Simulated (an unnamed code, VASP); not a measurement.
# TiS2 in two plane-wave programs

One calculation is typed for both programs; each brings its own data sets and cutoff. How far apart do they land? The structure shown is the end of the VASP relaxation below.

Calculated with the unnamed code; plane waves, with VASP 6.6.1 beside it; single point at PBEsol.

**1. The structure**

The structure is trigonal, space group P-3m1 (No. 164). Conventional cell: a = 3.356 Å, b = 3.356 Å, c = 5.773 Å, α = 90.00°, β = 90.00°, γ = 120.00°. Nearest to Ti lie 6 S at 2.41 Å. Nearest to S lie 3 Ti at 2.41 Å. Farther neighbours and most contacts between anions are not listed.

Coordinates:

```cif
data_structure
_symmetry_space_group_name_H-M 'P-3m1'
_symmetry_Int_Tables_number 164
_cell_length_a 3.3559
_cell_length_b 3.3559
_cell_length_c 5.7730
_cell_angle_alpha 90.000
_cell_angle_beta 90.000
_cell_angle_gamma 120.000
_cell_volume 56.30
loop_
_atom_site_label
_atom_site_type_symbol
_atom_site_symmetry_multiplicity
_atom_site_Wyckoff_symbol
_atom_site_fract_x
_atom_site_fract_y
_atom_site_fract_z
_atom_site_occupancy
Ti1 Ti 1 a 0.00000 0.00000 0.00000 1
S1 S 2 d 0.66667 0.33333 0.75304 1
```

**2. VASP: relaxation, PBEsol**

This run makes the geometry at which the two programs are then compared.

Lines of VASP's logs that name or quote its potential files are left out.

Input file INCAR:

```
SYSTEM = TiS2
PREC = Accurate
ENCUT = 500
EDIFF = 1E-07
NELM = 100
ISMEAR = 0
SIGMA = 0.05
LREAL = .FALSE.
ALGO = Normal
GGA = PS
NBANDS = 18
LASPH = .TRUE.
LORBIT = 11
LWAVE = .FALSE.
LCHARG = .FALSE.
KPAR = 4
IBRION = 2
NSW = 50
ISIF = 4
EDIFFG = -0.002
```

Input file POSCAR:

```
TiS2
1.0
    3.3809569067      0.0000000000      0.0000000000
   -1.6904784533      2.9279945703      0.0000000000
    0.0000000000      0.0000000000      5.6876744709
Ti S
1 2
Direct
    0.0000000000      0.0000000000      0.0000000000
    0.6666666667      0.3333333333      0.7465807497
    0.3333333333      0.6666666667      0.2534192503
```

Input file KPOINTS:

```
Automatic mesh
0
Gamma
12 12 6
0 0 0
```

PAW data sets: Ti_sv and S (PBE family, release 64).

The run is started by

```
mpirun -np 4 vasp_std
```

Numbers of over 12 decimals in the logs are rounded to 6 here.

The program printed:

```text
[banner, memory and clock lines left out]
running    4 mpi-ranks, on    1 nodes
 distrk:  each k-point on    1 cores,    4 groups
 distr:  one band on    1 cores,    1 groups

 POSCAR found type information on POSCAR TiS
 POSCAR found :  2 types and       3 ions
|                                                                             |
|               ----> ADVICE to this user running VASP <----                  |
|                                                                             |
|     You enforced a specific xc type in the INCAR file but a different       |
|     [... a line on the potential file left out ...]
|     I HOPE YOU KNOW WHAT YOU ARE DOING!                                     |
|                                                                             |

 LDA part: xc-table for (Slater+PW92), standard interpolation
 POSCAR, INCAR and KPOINTS ok, starting setup
 FFT: planning ... GRIDC
 FFT: planning ... GRID_SOFT
 FFT: planning ... GRID
 WAVECAR not read
 entering main loop
       N       E                     dE             d eps       ncg     rms          rms(c)
DAV:   1     0.205339800666E+03    0.20534E+03   -0.11471E+04  3600   0.130E+03
DAV:   2    -0.378633328756E+01   -0.20913E+03   -0.20367E+03  3842   0.345E+02
DAV:   3    -0.239749569109E+02   -0.20189E+02   -0.19657E+02  5120   0.101E+02
DAV:   4    -0.247826330378E+02   -0.80768E+00   -0.80625E+00  4736   0.193E+01
DAV:   5    -0.248101657775E+02   -0.27533E-01   -0.27527E-01  5246   0.328E+00    0.147E+01
DAV:   6    -0.222585527951E+02    0.25516E+01   -0.30093E+01  4238   0.468E+01    0.106E+01
DAV:   7    -0.214244645816E+02    0.83409E+00   -0.16807E+01  4474   0.305E+01    0.580E+00
DAV:   8    -0.211745707127E+02    0.24989E+00   -0.28699E+00  4132   0.141E+01    0.248E+00
DAV:   9    -0.211244528094E+02    0.50118E-01   -0.33504E-01  4314   0.467E+00    0.715E-01
DAV:  10    -0.211239321046E+02    0.52070E-03   -0.24315E-02  4198   0.135E+00    0.351E-01
DAV:  11    -0.211255727583E+02   -0.16407E-02   -0.14284E-02  4930   0.902E-01    0.362E-01
DAV:  12    -0.211238186537E+02    0.17541E-02   -0.67278E-03  4572   0.601E-01    0.867E-02
DAV:  13    -0.211238351926E+02   -0.16539E-04   -0.20568E-04  4314   0.989E-02    0.572E-02
DAV:  14    -0.211238072874E+02    0.27905E-04   -0.12012E-04  4740   0.706E-02    0.933E-03
DAV:  15    -0.211238073211E+02   -0.33675E-07   -0.35416E-06  4156   0.145E-02    0.675E-03
DAV:  16    -0.211238072700E+02    0.51080E-07   -0.11000E-06  4106   0.622E-03    0.272E-03
DAV:  17    -0.211238072411E+02    0.28856E-07   -0.17890E-07  2828   0.369E-03
   1 F= -.21123807E+02 E0= -.21123386E+02  d E =-.211238E+02
[... from here on, the cycles between the ionic steps are left out ...]
   2 F= -.21131404E+02 E0= -.21130953E+02  d E =-.759677E-02
   3 F= -.21132984E+02 E0= -.21132532E+02  d E =-.917661E-02
   4 F= -.21135214E+02 E0= -.21134858E+02  d E =-.223055E-02
   5 F= -.21136540E+02 E0= -.21136265E+02  d E =-.355573E-02
   6 F= -.21136541E+02 E0= -.21136267E+02  d E =-.355690E-02
   7 F= -.21136539E+02 E0= -.21136266E+02  d E =-.355508E-02
   8 F= -.21136543E+02 E0= -.21136270E+02  d E =-.365015E-05
   9 F= -.21136542E+02 E0= -.21136270E+02  d E =-.354988E-05
 curvature:  -0.79 expect dE=-0.120E-05 dE for cont linesearch -0.109E-07
 trial: gam= 0.34525 g(F)=  0.942E-08 g(S)=  0.150E-05 ort =-0.259E-06 (trialstep = 0.152E+01)
 search vector abs. value=  0.191E-05
 bond charge predicted
       N       E                     dE             d eps       ncg     rms          rms(c)
DAV:   1    -0.211365510747E+02   -0.85757E-05   -0.41100E-04  3616   0.202E-01    0.197E-02
DAV:   2    -0.211365489140E+02    0.21607E-05   -0.77134E-05  4018   0.666E-02    0.171E-02
DAV:   3    -0.211365450502E+02    0.38638E-05   -0.26199E-05  4214   0.418E-02    0.628E-03
DAV:   4    -0.211365441125E+02    0.93768E-06   -0.29407E-06  3838   0.118E-02    0.269E-03
DAV:   5    -0.211365440814E+02    0.31074E-07   -0.17916E-07  3360   0.350E-03
  10 F= -.21136544E+02 E0= -.21136271E+02  d E =-.159656E-05
 trial-energy change:   -0.000002  1 .order   -0.000002   -0.000002   -0.000001
 step:   3.5079(harm=  3.5079)  dis= 0.00036  next Energy=   -21.136545 (dE=-0.250E-05)
 reached required accuracy - stopping structural energy minimisation
```

Hardware: 4 MPI ranks of AMD EPYC 7R43 (Zen 3), shared host.

From OUTCAR (step 2):

```text
ion  position               nearest neighbor table
   1  0.000  0.000  0.000-   2 2.43   3 2.43   3 2.43   2 2.43   2 2.43   3 2.43
   2  0.667  0.333  0.747-   1 2.43   1 2.43   1 2.43
   3  0.333  0.667  0.253-   1 2.43   1 2.43   1 2.43

  LATTYP: Found a hexagonal cell.
 ALAT       =     3.3809569067
 C/A-ratio  =     1.6822676620

 Subroutine GETGRP returns: Found 12 space group operations
 (whereof 12 operations were pure point group operations)

The static configuration has the point symmetry D_3d.

 Found    100 irreducible k-points:

   k-points           NKPTS =    100   k-points in BZ     NKDIM =    100   number of bands    NBANDS=     18

   dimension x,y,z NGX =    28 NGY =   28 NGZ =   42
   dimension x,y,z NGXF=    56 NGYF=   56 NGZF=   84

   ENCUT  =  500.0 eV  36.75 Ry    6.06 a.u.   6.16  6.16 10.37*2*pi/ulx,y,z

   NELECT =      24.0000    total number of electrons

 k-points in reciprocal lattice and weights: Automatic mesh
   0.00000000  0.00000000  0.00000000       0.001
   0.08333333  0.00000000  0.00000000       0.007
   0.16666667  0.00000000  0.00000000       0.007
   0.25000000  0.00000000  0.00000000       0.007
   0.33333333  0.00000000  0.00000000       0.007
   0.41666667  0.00000000  0.00000000       0.007
   0.50000000  0.00000000  0.00000000       0.003
   0.08333333  0.08333333  0.00000000       0.007
   0.16666667  0.08333333  0.00000000       0.014
[...]
0.33333333  0.25000000  0.50000000       0.014
   0.33333333  0.33333333  0.50000000       0.002

 average (electrostatic) potential at core
       1 -75.7985       2 -85.6429       3 -85.6429

 E-fermi :   5.4997

 k-point     1 :       0.0000    0.0000    0.0000
  band No.  band energies     occupation
    ...
      6      -6.6496      2.00000
      7       0.0365      2.00000
      8       2.8023      2.00000
      9       2.8023      2.00000
     10       5.3780      1.99942
     11       5.7417      0.00000
     12       5.7417      0.00000
     13       6.0672      0.00000
     14       6.0672      0.00000
     15       6.3903      0.00000
    ...

 k-point     2 :       0.0833    0.0000    0.0000
  band No.  band energies     occupation
    ...
      8       2.6163      2.00000
      9       2.8331      2.00000
     10       4.9676      2.00000
     11       5.2813      2.00000
     12       5.4137      1.98495
     13       6.2022      0.00000
     14       6.4949      0.00000
     15       6.6056      0.00000
     16       8.9781      0.00000
     17       9.1499      0.00000
    ...

 k-point     3 :       0.1667    0.0000    0.0000
  band No.  band energies     occupation
    ...
      8       2.2096      2.00000
      9       2.9066      2.00000
     10       3.7633      2.00000
     11       4.7535      2.00000
     12       5.2681      2.00000
     13       6.0994      0.00000
     14       6.9045      0.00000
     15       6.9236      0.00000
     16       8.8361      0.00000
     17       9.1115      0.00000
    ...

  Total       -0.1770566     -0.1770566     -0.1842517     -0.0000000     -0.0000000     -0.0000000
  in kB       -5.0382305     -5.0382305     -5.2429695     -0.0000000     -0.0000000     -0.0000000
  external PRESSURE =      -5.1064768 kB  Pullay stress =       0.0000000 kB

  energy-cutoff  :      500.00
  volume of cell :       56.30
      direct lattice vectors                 reciprocal lattice vectors
     3.355883281 -0.000000000  0.000000000     0.297984142  0.172041225 -0.000000000
    -1.677941641  2.906280174 -0.000000000     0.000000000  0.344082449  0.000000000
     0.000000000 -0.000000000  5.772983385    -0.000000000  0.000000000  0.173220661

 POSITION                                       TOTAL-FORCE (eV/Angst)
 -----------------------------------------------------------------------------------
     -1.67794      2.90628     -0.00000        -0.000000     -0.000000     -0.000000
      1.67794      0.96876      4.34732         0.000000     -0.000000      0.000466
     -0.00000      1.93752      1.42567        -0.000000      0.000000     -0.000466
 -----------------------------------------------------------------------------------
    total drift:                               -0.000000      0.000000      0.000000

  FREE ENERGIE OF THE ION-ELECTRON SYSTEM (eV)
  ---------------------------------------------------
  free  energy   TOTEN  =       -21.1365440814 eV

  energy  without entropy=      -21.1359975609  energy(sigma->0) =      -21.13627082

 reached required accuracy - stopping structural energy minimisation

 total charge
# of ion       s       p       d       tot
------------------------------------------
    1        2.195   6.206   1.842  10.243
    2        1.351   2.355   0.000   3.706
    3        1.351   2.355   0.000   3.706
--------------------------------------------------
tot          4.897  10.916   1.842  17.655

[... 3 further parts left out ...]
```

CONTCAR:

```
TiS2
   1.00000000000000
     3.3558832813120447   -0.0000000000042181    0.0000000000000000
    -1.6779416406100458    2.9062801737515729   -0.0000000000000000
     0.0000000000000000   -0.0000000000000000    5.7729833852331316
  Ti              S
     1     2
Direct
     0.0000000000000000    1.0000000000000000    0.0000000000000000
     0.6666666667000030    0.3333333332999970    0.7530448106866602
     0.3333333332999970    0.6666666667000030    0.2469551893133397
```

This run has no spin polarisation, so a moment on Ti, if there is one, isn't seen. The run keeps the 12 symmetry operations of its start, so it cannot find a distortion of lower symmetry.

**3. The unnamed code: single point, PBEsol, volume scaled by 1.03**

The unnamed code runs on its default PAW (the set named soft_2) files.

The same cell, functional, mesh and smearing now go to the unnamed code, which takes its cutoff from its data sets.

Input file input.yaml:

```yaml
crystal:
  lattice:
    - [3.35588328, 0.0, 0.0]
    - [-1.67794164, 2.90628017, 0.0]
    - [0.0, 0.0, 5.77298339]
  atoms:
    - { symbol: Ti, position: [0.0, 0.0, 0.0] }
    - { symbol: S, position: [0.66666667, 0.33333333, 0.75304481] }
    - { symbol: S, position: [0.33333333, 0.66666667, 0.24695519] }
hamiltonian:
  xc: pbesol
  pseudopotentials: { kind: paw }
kpoints:
  mp_grid: { grid: [12, 12, 6] }
scf:
  occupations: { method: gaussian, width: 0.05 }
  n_extra_bands: 4
output:
  forces: true
  stress: true
  eigenvalues: true
```

The run is started by

```
dft run input.yaml --threads 2 --pin off --max-ram 4608MiB --backend cpu --events-out ev --progress --plain --runs-dir out
```

The program printed:

```text
scf.n_extra_bands = 4 over 12 filled bands (N_el = 24.0): the run solves 16 bands
Engine: dft, aarch64-unknown-linux-gnu
Pseudopotentials: kind: paw
Pseudopotential: Ti, paw, valence charge 12, recommended cutoff 420 eV (normal), Ti.paw
Pseudopotential: S, paw, valence charge 6, recommended cutoff 420 eV (normal), S.paw
Functional definition: PBEsol
  exchange = pbesol_x
  correlation = pbesol_c
Crystal: 3 atoms, lattice volume = 56.305 Å³
Basis set: ecut = 420 eV, 1135 PW (Γ), exchange–correlation on 48×48×80 points (8 copies of the dense FFT grid, shifted against one another)
Bands: 16, of which v1, the nominal top of the filled ones, is band 12 counted from 1 (11 counted from 0)
Symmetry: 12 space group operations
Space group: P-3m1 (ITA 164), of the structure as read, at distance tolerance 3.8e-5 Å
k-points: 100 of 864
Non-local potential: Ti, projectors of the file, l = 0: 3, l = 1: 2, l = 2: 3, l = 3: 1
Non-local potential: S, projectors of the file, l = 0: 2, l = 1: 2, l = 2: 2
PAW form: soft (Blöchl's): semilocal exchange-correlation on the pseudo side does not see the compensation charge
PAW frozen core: Ti, regenerated for the run's functional, and the local potential with it (the file was generated under x = pbe(κ = 0.804, μ = 0.219515), c = pbe(β = 0.066725))
PAW frozen core: S, regenerated for the run's functional, and the local potential with it (the file was generated under x = pbe(κ = 0.804, μ = 0.219515), c = pbe(β = 0.066725))
PAW one-centre angular grid: Ti, 590 points (default); XC on 64 Gauss nodes
PAW one-centre angular grid: S, 110 points (default); XC on 64 Gauss nodes
Initial density: superposition of atomic densities (neutral atoms: chi_scale 0, normalization atom), corrected by the library's trained network
Initial wavefunctions: pseudopotential atomic-orbital guess
Functional: x = pbesol(κ = 0.804, μ = 0.123457), c = pbesol(β = 0.046)
SCF iter   1: F=—  HF=-4247.749717 eV  |F-HF|=—  |Δ(HF+E_count)|=         —  Δρ=4.69e-3  dr2=1.37e-2  ethr=1.77e-3  ⟨swp⟩=5.0  Hψ=8708  notcnv=0
preconditioner: auto → Kerker (q_TF=auto, 2.367 Å⁻¹)  [metal: Δε(μ)=0.026 eV  Ē_g=7.139 eV  σ=0.050 eV  W_gap=0.28  n_scr=10 (ndim 8)  ℏωp=19.8 eV  f_vac=0.009  D(μ)=0.44/eV (n_scr^D=2)]
SCF iter   2: F=—  HF=-4247.746624 eV  |F-HF|=—  |Δ(HF+E_count)|=   3.09e-3  Δρ=2.59e-3  dr2=4.80e-3  ethr=5.72e-5  ⟨swp⟩=2.0  Hψ=2796  notcnv=0  defer=1
SCF iter   3: F=—  HF=-4247.745665 eV  |F-HF|=—  |Δ(HF+E_count)|=   9.58e-4  Δρ=4.46e-4  dr2=1.59e-4  ethr=2.00e-5  ⟨swp⟩=2.0  Hψ=2342  notcnv=0  defer=1
SCF iter   4: F=—  HF=-4247.745692 eV  |F-HF|=—  |Δ(HF+E_count)|=   2.68e-5  Δρ=1.54e-4  dr2=2.80e-5  ethr=6.61e-7  ⟨swp⟩=2.4  Hψ=2388  notcnv=0  defer=1
SCF iter   5: F=—  HF=-4247.745694 eV  |F-HF|=—  |Δ(HF+E_count)|=   2.06e-6  Δρ=4.42e-5  dr2=4.12e-6  ethr=1.17e-7  ⟨swp⟩=2.0  Hψ=2194  notcnv=0  defer=1
SCF iter   6: F=—  HF=-4247.745695 eV  |F-HF|=—  |Δ(HF+E_count)|=   5.13e-7  Δρ=1.36e-5  dr2=2.78e-7  ethr=1.72e-8  ⟨swp⟩=2.0  Hψ=2112  notcnv=0  defer=1
SCF iter   7: F=-4247.745695 eV  HF=-4247.745695 eV  |F-HF|=2.96e-10  |Δ(HF+E_count)|=   2.13e-8  Δρ=3.64e-6  dr2=1.08e-8  ethr=4.17e-10  ⟨swp⟩=4.5  Hψ=5254  notcnv=0
SCF 1 converged in 7 iterations: F = -4247.745695 eV  dr2 = 1.08e-8
  greatest PAW one-centre occupation: 0.999 electrons in one spin orbital (limit 2), on the Ti atom at site 0 (counted from 0), in its partial waves of l = 0
SCF converged after 7 iterations
Free energy (F): -4247.745695 eV
Harris-Foulkes:  -4247.745695 eV  (|F-HF|=2.96e-10)
Internal energy: -4247.745151 eV  (E = F + TS)
E sigma→0 (E₀):  -4247.745423 eV
Entropy (-TS):   -0.000544 eV (-0.181 meV/atom)
Fermi energy:    7.915770 eV
--- Per-component energies (eV) ---
  E_band       = -209.876372
  E_kinetic    = 485.761122
  E_local      = -1599.470717  (includes V_loc(G=0)·N_el)
  E_nonlocal   = 64.442934
  E_hartree    = 657.682182
  E_xc         = -289.923537
  E_vxc        = -297.527724  (∫ρ·V_xc dr)
  E_paw        = -2189.593791  (= ΣΔE_a)
  E_vpaw       = -178.443760  (= ΣTr[D̂ρ^β])
  E_aug_tail   = 0.000125  (compensation charges beyond the density's cutoff)
  E_ewald      = -1376.906752
  E_core_change = 0.263283  (= ΣΔE_core)
  E_smearing   = -0.000544  (= −TS)
  E_closure    = 0.000000  (closes the sum)
  Σ components = -4247.745695   (vs F -4247.745695, Δ=0.00e0)
--- Forces (eV/Å), atoms counted from 1 ---
  atom   1  Ti     0.00000000     0.00000000     0.00000000
  atom   2  S     -0.00000000     0.00000000     0.01260962
  atom   3  S      0.00000000    -0.00000000    -0.01260962
  max |Σ_I F_I| component: 0.00e0 eV/Å
--- Stress (GPa, compression-positive) ---
       -0.489763       0.000000      -0.000000
        0.000000      -0.489763      -0.000000
       -0.000000      -0.000000      -0.568755
  P = ⅓ Tr σ = -0.5161 GPa (-5.161 kbar)
--- Band table (eV; the first three rows and the last of 100) ---
  k-point 0: bands = [... 8 lower, 5.2104, 7.7916, 8.1513, 8.1513, 8.4821, 8.4821, 8.8080, 11.6083]
  k-point 1: bands = [... 8 lower, 5.2191, 7.1533, 8.1124, 8.1124, 8.4786, 8.4786, 9.1223, 11.6752]
  k-point 2: bands = [... 8 lower, 5.2370, 6.0870, 8.0376, 8.0376, 8.4705, 8.4705, 9.4051, 11.8098]
  k-point 99: bands = [... 8 lower, 3.9868, 4.8575, 5.6727, 5.6727, 9.2454, 9.5018, 9.5018, 11.7524]
```

Run time: 4.2 s. Hardware: 2 threads of Arm Neoverse N1, shared host; peak memory 0.35 GiB.

In the SCF lines HF is the Harris–Foulkes energy and dr2 the Hartree energy of the density residual, in eV; the loop may stop once dr2 is under the threshold and the program's other checks hold. Hψ counts applications of the Hamiltonian.

The run ends at a pressure of -0.52 GPa, with forces up to 0.013 eV/Å.

**4. Differences**

Known differences besides the potentials themselves: the cutoff is 420 eV in the unnamed code and 500 eV in VASP; the unnamed code makes its cores anew for this functional, VASP keeps those of its PBE data sets. Total energies have different zeros and are not compared.

The two programs side by side:

```csv
quantity,unnamed code,VASP,difference
pressure (GPa),-0.52,-0.51,-0.01
```

At this near-relaxed geometry the largest component of a force difference is 12 meV/Å. The unnamed code's pressure holds a Pulay correction of 0.01 GPa; VASP's holds none.

**5. What the set-up changes**

Further runs change the set-up of one program: the unnamed code's method, potentials or start, or VASP's data sets, cutoff or form of LDA. The table gives the unnamed code less VASP for each quantity, since a change that brings one quantity closer may part another.

```csv
run,r.m.s. force difference (meV/Å),pressure (GPa)
as above,5.7,-0.0054
The unnamed code's all-electron LAPW method,5.8,-9.2e-4
```

The further unnamed-code run took 37 s on 2 threads of Arm Neoverse N1, shared host.

**6. Outcome**

```yaml
difference_in_pressure_single_point_pbesol_volume_scaled_by_1p03: -0.0054 GPa
```

The difference in pressure is -0.0054 GPa (single point, PBEsol, volume scaled by 1.03), within the 1 GPa picked in this series as the mark of a large difference. Single point, PBEsol, volume scaled by 1.03, the unnamed code's all-electron LAPW method: the difference in pressure goes from -0.0054 to -9.2e-4 GPa. How closely two codes agree says nothing of how well the functional describes the real material.

[Lines on the potential files, build, host, timing and source positions are cut from VASP's logs without a mark.]

[Logs are printed without paths, hosts, clocks, repeated set-up lines and the standing remarks that a program may print on its own settings, such as how far it seeks lower states.]

[Hosts, paths, dates, database ids (printed as entryN), source tags and the programs' standing remarks are cut or masked in the printed files.]
